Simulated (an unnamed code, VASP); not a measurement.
# YNi2B2C in two plane-wave programs

Aim: how closely do two programs agree when they are given the same cell, functional and k mesh?

Program: the unnamed code. Level of theory: plane waves, with VASP 6.6.1 beside it; single point at PBEsol, DFT+U and relaxation of cell and atoms at LDA, DFT+U. Results are calculated unless marked as measured.

### Step 1. Set-up

Symmetry: I4/mmm, No. 139, tetragonal system. The conventional cell has a = 3.549 Å, b = 3.549 Å, c = 10.373 Å, α = 90.00°, β = 90.00°, γ = 90.00°. Nearest to Y lie 4 C at 2.51 Å and 8 B at 2.92 Å. Nearest to Ni lie 4 B at 2.09 Å. C has 2 B at 1.49 Å and 4 Y at 2.51 Å nearest. Nearest to B lie 1 C at 1.49 Å and 4 Ni at 2.09 Å and 4 Y at 2.92 Å. Farther neighbours are not listed.

### Step 2. The unnamed code: single point, PBEsol, DFT+U

The unnamed code runs on its default PAW (the set named soft_2) files.

A single point gives forces, pressure and levels at one fixed geometry, so differences don't come from the geometry; what else differs is listed under the comparison.

The input, input.yaml:

```yaml
crystal:
  lattice:
    - [-1.774395, 1.774395, 5.186256]
    - [1.774395, -1.774395, 5.186256]
    - [1.774395, 1.774395, -5.186256]
  atoms:
    - { symbol: "Y", position: [0.5, 0.5, 0.0] }
    - { symbol: Ni, position: [0.25, 0.75, 0.5], spin: 1.0 }
    - { symbol: Ni, position: [0.75, 0.25, 0.5], spin: 1.0 }
    - { symbol: C, position: [0.0, 0.0, 0.0] }
    - { symbol: B, position: [0.856098, 0.856098, 0.0] }
    - { symbol: B, position: [0.143902, 0.143902, 0.0] }
hamiltonian:
  xc: pbesol
  pseudopotentials: { kind: paw }
  hubbard: { sites: [{ species: Ni, l: d, u_eff: 6.2 }] }
magnetization:
  spin_polarized: true
kpoints:
  mp_grid: { grid: [8, 8, 8] }
scf:
  occupations: { method: gaussian, width: 0.05 }
  n_extra_bands: 8
output:
  forces: true
  stress: true
  eigenvalues: true
  write_density: true
  write_potential: true
  elf: true
  volumetric_format: npy
```

Run with:

```bash
$ dft run input.yaml --threads 4 --pin off --max-ram 9216MiB --backend cpu --events-out ev --progress --plain --runs-dir out
```

Numbers of over 12 decimals in the logs are rounded to 6 here.

Output:

```text
Y: projections on atomic orbitals take those of the free atom [Ar 3d10] 4s2 4p6 4d1 5s2, of charge +0.00 (hamiltonian.pseudopotentials.projection_atoms); the dataset's partial waves leave at most 3.7e-6 of an orbital's norm unspanned inside its sphere
Ni: projections on atomic orbitals take those of the free atom [Ne] 3s2 3p6 3d8 4s2, of charge +0.00 (hamiltonian.pseudopotentials.projection_atoms); the dataset's partial waves leave at most 1.6e-6 of an orbital's norm unspanned inside its sphere
C: projections on atomic orbitals take those of the free atom [He] 2s2 2p2, of charge +0.00 (hamiltonian.pseudopotentials.projection_atoms); the dataset's partial waves leave at most 3.7e-9 of an orbital's norm unspanned inside its sphere
B: projections on atomic orbitals take those of the free atom [He] 2s2 2p1, of charge +0.00 (hamiltonian.pseudopotentials.projection_atoms); the dataset's partial waves leave at most 3.0e-9 of an orbital's norm unspanned inside its sphere
scf.n_extra_bands = 8 over 29 filled bands (N_el = 57.0): the run solves 37 bands
Engine: dft, aarch64-unknown-linux-gnu
Pseudopotentials: kind: paw
Pseudopotential: Y, paw, valence charge 11, recommended cutoff 420 eV (normal), Y.paw
Pseudopotential: Ni, paw, valence charge 18, recommended cutoff 420 eV (normal), Ni.paw
Pseudopotential: C, paw, valence charge 4, recommended cutoff 420 eV (normal), C.paw
Pseudopotential: B, paw, valence charge 3, recommended cutoff 420 eV (normal), B.paw
Functional definition: PBEsol
  exchange = pbesol_x
  correlation = pbesol_c
Crystal: 6 atoms, lattice volume = 65.315 Å³
Basis set: ecut = 420 eV, 1289 PW (Γ), exchange–correlation on 80×80×80 points (8 copies of the dense FFT grid, shifted against one another)
Bands: 37, of which v1, the nominal top of the filled ones, is band 29 counted from 1 (28 counted from 0)
Symmetry: 16 space group operations
Space group: I4/mmm (ITA 139), of the structure as read, at distance tolerance 4.0e-5 Å
Magnetic group: BNS 139.531 (UNI 1191), of the structure as read, at distance tolerance 4.0e-5 Å
k-points: 59 of 512
Non-local potential: Y, projectors of the file, l = 0: 3, l = 1: 2, l = 2: 2, l = 3: 1
Non-local potential: Ni, projectors of the file, l = 0: 3, l = 1: 2, l = 2: 3, l = 3: 1
Non-local potential: C, projectors of the file, l = 0: 2, l = 1: 2, l = 2: 1
Non-local potential: B, projectors of the file, l = 0: 2, l = 1: 2, l = 2: 1
PAW form: soft (Blöchl's): semilocal exchange-correlation on the pseudo side does not see the compensation charge
PAW frozen core: Y, regenerated for the run's functional, and the local potential with it (the file was generated under x = pbe(κ = 0.804, μ = 0.219515), c = pbe(β = 0.066725))
PAW frozen core: Ni, regenerated for the run's functional, and the local potential with it (the file was generated under x = pbe(κ = 0.804, μ = 0.219515), c = pbe(β = 0.066725))
PAW frozen core: C, regenerated for the run's functional, and the local potential with it (the file was generated under x = pbe(κ = 0.804, μ = 0.219515), c = pbe(β = 0.066725))
PAW frozen core: B, regenerated for the run's functional, and the local potential with it (the file was generated under x = pbe(κ = 0.804, μ = 0.219515), c = pbe(β = 0.066725))
PAW one-centre angular grid: Y, 590 points (default); XC on 64 Gauss nodes
PAW one-centre angular grid: Ni, 590 points (default); XC on 64 Gauss nodes
PAW one-centre angular grid: C, 110 points (default); XC on 64 Gauss nodes
PAW one-centre angular grid: B, 110 points (default); XC on 64 Gauss nodes
Initial density: superposition of atomic densities (chi_scale 0.1, normalization cell, long waves kept (reshape's long-wave potential 0.01 eV rms))
Starting moments: Σ|m| = 2 μB on 2 of 6 sites
Initial wavefunctions: pseudopotential atomic-orbital guess
Functional: x = pbesol(κ = 0.804, μ = 0.123457), c = pbesol(β = 0.046)
SCF iter   1: F=—  HF=-15954.042451 eV  |F-HF|=—  |Δ(HF+E_count)|=         —  Δρ=4.54e-2 (↑4.20e-2 ↓4.54e-2)  dr2=3.62e0  dr2_m=5.43e-1  M=0.887 μB ∫|m|=1.252 μB  β_m=0.30  ethr=3.10e-3  ⟨swp⟩=5.8  Hψ=15340  notcnv=0  defer=25
preconditioner: auto → Kerker (q_TF=auto, 2.667 Å⁻¹)  [metal: Δε(μ)=0.009 eV  Ē_g=11.323 eV  σ=0.050 eV  W_gap=0.10  n_scr=24 (ndim 8)  ℏωp=28.7 eV  f_vac=0.000  D(μ)=2.17/eV (n_scr^D=12)]
spin=Collinear: Kerker preconditioning applied to the charge; magnetization (m = ρ↑ − ρ↓) channel mixes plain (no charge-response kernel on spin).
SCF iter   2: F=—  HF=-15954.024455 eV  |F-HF|=—  |Δ(HF+E_count)|=   1.80e-2  Δρ=4.97e-2 (↑2.66e-2 ↓4.97e-2)  dr2=2.17e0  dr2_m=5.64e-1  M=0.732 μB ∫|m|=1.015 μB  β_m=0.30  ethr=3.10e-3  ⟨swp⟩=2.0  Hψ=5744  notcnv=0  defer=195
SCF iter   3: F=—  HF=-15953.983213 eV  |F-HF|=—  |Δ(HF+E_count)|=   4.12e-2  Δρ=2.85e-2 (↑2.75e-2 ↓2.85e-2)  dr2=6.93e-1  dr2_m=3.65e-1  M=0.671 μB ∫|m|=0.949 μB  β_m=0.30  ethr=3.10e-3  ⟨swp⟩=2.6  Hψ=6446  notcnv=0  defer=195
SCF iter   4: F=—  HF=-15953.940160 eV  |F-HF|=—  |Δ(HF+E_count)|=   4.31e-2  Δρ=2.49e-2 (↑2.14e-2 ↓2.49e-2)  dr2=1.97e-1  dr2_m=2.99e-1  M=0.570 μB ∫|m|=0.835 μB  β_m=0.30  ethr=1.22e-3  ⟨swp⟩=2.1  Hψ=7092  notcnv=0  defer=301
[...]
an SCF along what the orbitals of the run's state read of its open shells (or to have them read: on a GPU, or by another smearing), with the run's symmetry operations kept, reached no lower state that the run goes on to. This is no proof of a minimum
Starting moments: Σ|m| = 5 μB on 3 of 6 sites
[...]
preconditioner: auto → Kerker (q_TF=auto, 2.667 Å⁻¹)  [metal: Δε(μ)=0.025 eV  Ē_g=11.456 eV  σ=0.050 eV  W_gap=0.27  n_scr=24 (ndim 8)  ℏωp=28.7 eV  f_vac=0.000  D(μ)=2.23/eV (n_scr^D=12)]
spin=Collinear: Kerker preconditioning applied to the charge; magnetization (m = ρ↑ − ρ↓) channel mixes plain (no charge-response kernel on spin).
[...]
spin-set hold released at iteration 9 (site moments contracting): the magnetisation degrees of freedom join the quasi-Newton model from the next iteration; the mixer history was flushed
[...]
SCF iter  18: F=—  HF=-15954.135872 eV  |F-HF|=—  |Δ(HF+E_count)|=   1.32e-5  Δρ=1.24e-4 (↑1.24e-4 ↓2.74e-5)  dr2=9.34e-6  dr2_m=2.29e-6  M=0.026 μB ∫|m|=0.029 μB  β_m=0.99  ethr=3.47e-8  ⟨swp⟩=2.2  Hψ=6455  notcnv=0  defer=260
SCF iter  19: F=—  HF=-15954.135880 eV  |F-HF|=—  |Δ(HF+E_count)|=   8.20e-6  Δρ=4.25e-5 (↑4.25e-5 ↓3.48e-5)  dr2=1.04e-7  dr2_m=8.59e-7  M=0.016 μB ∫|m|=0.018 μB  β_m=1.00  ethr=1.64e-8  ⟨swp⟩=2.0  Hψ=5931  notcnv=0  defer=260
SCF iter  20: F=—  HF=-15954.135885 eV  |F-HF|=—  |Δ(HF+E_count)|=   4.89e-6  Δρ=2.91e-5 (↑7.61e-6 ↓2.91e-5)  dr2=7.55e-7  dr2_m=8.27e-8  M=0.003 μB ∫|m|=0.003 μB  β_m=1.00  ethr=1.75e-10  ⟨swp⟩=4.0  Hψ=12967  notcnv=0
iter 21 did not close the SCF: its close was put off for a magnetic moment that had not settled (scf_convergence_deferred on its scf_iter line)
SCF iter  21: F=-15954.135884 eV  HF=-15954.135884 eV  |F-HF|=3.04e-9  |Δ(HF+E_count)|=   3.40e-7  Δρ=1.11e-5 (↑1.11e-5 ↓7.25e-6)  dr2=4.35e-8  dr2_m=4.64e-8  M=-0.005 μB ∫|m|=0.005 μB  β_m=1.00  ethr=1.75e-10  ⟨swp⟩=1.7  Hψ=13912  notcnv=0
iter 22 did not close the SCF: its close was put off for a magnetic moment that had not settled (scf_convergence_deferred on its scf_iter line)
SCF iter  22: F=-15954.135885 eV  HF=-15954.135885 eV  |F-HF|=8.21e-8  |Δ(HF+E_count)|=   4.23e-7  Δρ=8.96e-6 (↑8.96e-6 ↓4.05e-6)  dr2=8.84e-8  dr2_m=4.27e-9  M=-0.001 μB ∫|m|=0.001 μB  β_m=0.92  ethr=7.63e-11  ⟨swp⟩=1.3  Hψ=13325  notcnv=0
iter 23 did not close the SCF: its close was put off for a magnetic moment that had not settled (scf_convergence_deferred on its scf_iter line)
SCF iter  23: F=-15954.135885 eV  HF=-15954.135885 eV  |F-HF|=2.53e-9  |Δ(HF+E_count)|=   2.31e-8  Δρ=1.50e-6 (↑1.50e-6 ↓9.37e-7)  dr2=3.03e-9  dr2_m=7.33e-11  M=-0.000 μB ∫|m|=0.000 μB  β_m=0.96  ethr=7.63e-11  ⟨swp⟩=2.0  Hψ=11772  notcnv=0
SCF iter  24: F=-15954.135885 eV  HF=-15954.135885 eV  |F-HF|=2.49e-10  |Δ(HF+E_count)|=  1.82e-11  Δρ=4.06e-7 (↑2.44e-7 ↓4.06e-7)  dr2=2.55e-10  dr2_m=4.92e-12  M=0.000 μB ∫|m|=0.000 μB  ethr=5.31e-12  ⟨swp⟩=1.6  Hψ=10384  notcnv=0
SCF 2 converged in 24 iterations: F = -15954.135885 eV  dr2 = 2.55e-10
WARN: the starting moments were not kept: the SCF closed with an absolute magnetisation of 1.1e-5 μB, where they sum to 2 μB in size (2 sites). That is at most 0.1 of that sum. Measured as dr2_m measures the in/out step, that magnetisation stands 1.2e-10 eV from none, at or under the dr2_threshold of 1.0e-7 eV: it is no larger than a step whose dr2_m would equal this threshold. The system may hold no moment; this SCF [...]
SCF converged after 25 iterations
Magnetization: 0.0000 μB (28.5000 up, 28.5000 down)
Absolute magnetization: 0.0000 μB (∫|ρ↑−ρ↓|, with the PAW one-centre terms)
Spin contamination: 0.0000 ħ² per cell (⟨S²⟩ above its minimum at these occupations)
Per-site moments (μB) at R_I (Å): [(4.884677404829077e-7, 1.035117), (4.357260379053334e-6, 0.861284), (4.357260379072361e-6, 0.861284), (-2.7515865169343174e-7, 0.615708), (1.4687516647736754e-7, 0.615708), (1.4687516648307495e-7, 0.615708)]
Free energy (F): -15954.135885 eV
Harris-Foulkes:  -15954.135885 eV  (|F-HF|=1.09e-11)
Internal energy: -15954.131417 eV  (E = F + TS)
E sigma→0 (E₀):  -15954.133651 eV
Entropy (-TS):   -0.004468 eV (-0.745 meV/atom)
Fermi energy:    13.787449 eV
--- Per-component energies (eV) ---
  E_band       = -717.207482
  E_kinetic    = 1066.833115
  E_local      = -10073.562951  (includes V_loc(G=0)·N_el)
  E_nonlocal   = 1389.465495
  E_hartree    = 4318.207987
  E_xc         = -454.504113
  E_vxc        = -555.288328  (∫ρ·V_xc dr)
  E_hubbard    = 5.758081  (on-site DFT+U / exact-exchange correction)
  E_vhub       = -44.017343  (the Hubbard potential's part of the band-sum identity)
  E_paw        = -6222.329117  (= ΣΔE_a)
  E_vpaw       = -1137.053896  (= ΣTr[D̂ρ^β])
  E_aug_tail   = 0.000928  (compensation charges beyond the density's cutoff)
  E_ewald      = -5984.594715
  E_core_change = 0.593873  (= ΣΔE_core)
  E_smearing   = -0.004468  (= −TS)
  E_closure    = 0.000000  (closes the sum)
  Σ components = -15954.135885   (vs F -15954.135885, Δ=0.00e0)
--- Forces (eV/Å), atoms counted from 1 ---
  atom   1  Y     -0.00000000     0.00000000     0.00000000
  atom   2  Ni     0.00000000    -0.00000000     0.00000000
  atom   3  Ni     0.00000000     0.00000000     0.00000000
  atom   4  C      0.00000000     0.00000000     0.00000000
  atom   5  B     -0.00000000    -0.00000000    -0.25766043
  atom   6  B      0.00000000     0.00000000     0.25766043
  max |Σ_I F_I| component: 7.37e-18 eV/Å
--- Stress (GPa, compression-positive) ---
       -4.200465      -0.000000      -0.000000
       -0.000000      -4.200465      -0.000000
       -0.000000       0.000000      -6.104408
  P = ⅓ Tr σ = -4.8351 GPa (-48.351 kbar)
--- Band table (eV; the first three rows and the last of 118) ---
  k-point 0 ↑: bands = [... 25 lower, 12.5329, 12.9179, 13.1831, 13.1831, 13.4060, 14.3923, 17.7171, 17.7217, ... 4 higher]
  k-point 1 ↑: bands = [... 25 lower, 12.0477, 12.0773, 13.0340, 13.5749, 14.5764, 14.7824, 17.8547, 18.4607, ... 4 higher]
  k-point 2 ↑: bands = [... 25 lower, 11.7677, 11.7828, 12.5903, 13.6223, 14.1745, 17.0417, 17.9237, 18.3459, ... 4 higher]
  k-point 58 ↓: bands = [... 25 lower, 12.1718, 12.1718, 12.9179, 14.0855, 16.4782, 16.4782, 16.5227, 16.5227, ... 4 higher]
Occupation matrices written to <dir>
```

Elapsed: 58 s, on 4 threads of Arm Neoverse V1, shared host; peak memory 1.1 GiB.

The column dr2 measures how far the density is from self-consistency, as an energy; F and HF (Harris–Foulkes) agree once it is small.

The run ends at a pressure of -4.84 GPa, with forces up to 0.26 eV/Å.

[end of part 1 of 3]

[Lines on the potential files, build, host, timing and source positions are cut from VASP's logs without a mark.]

[Logs are printed without paths, hosts, clocks, repeated set-up lines and the standing remarks that a program may print on its own settings, such as how far it seeks lower states.]

[Hosts, paths, dates, database ids (printed as entryN), source tags and the programs' standing remarks are cut or masked in the printed files.]
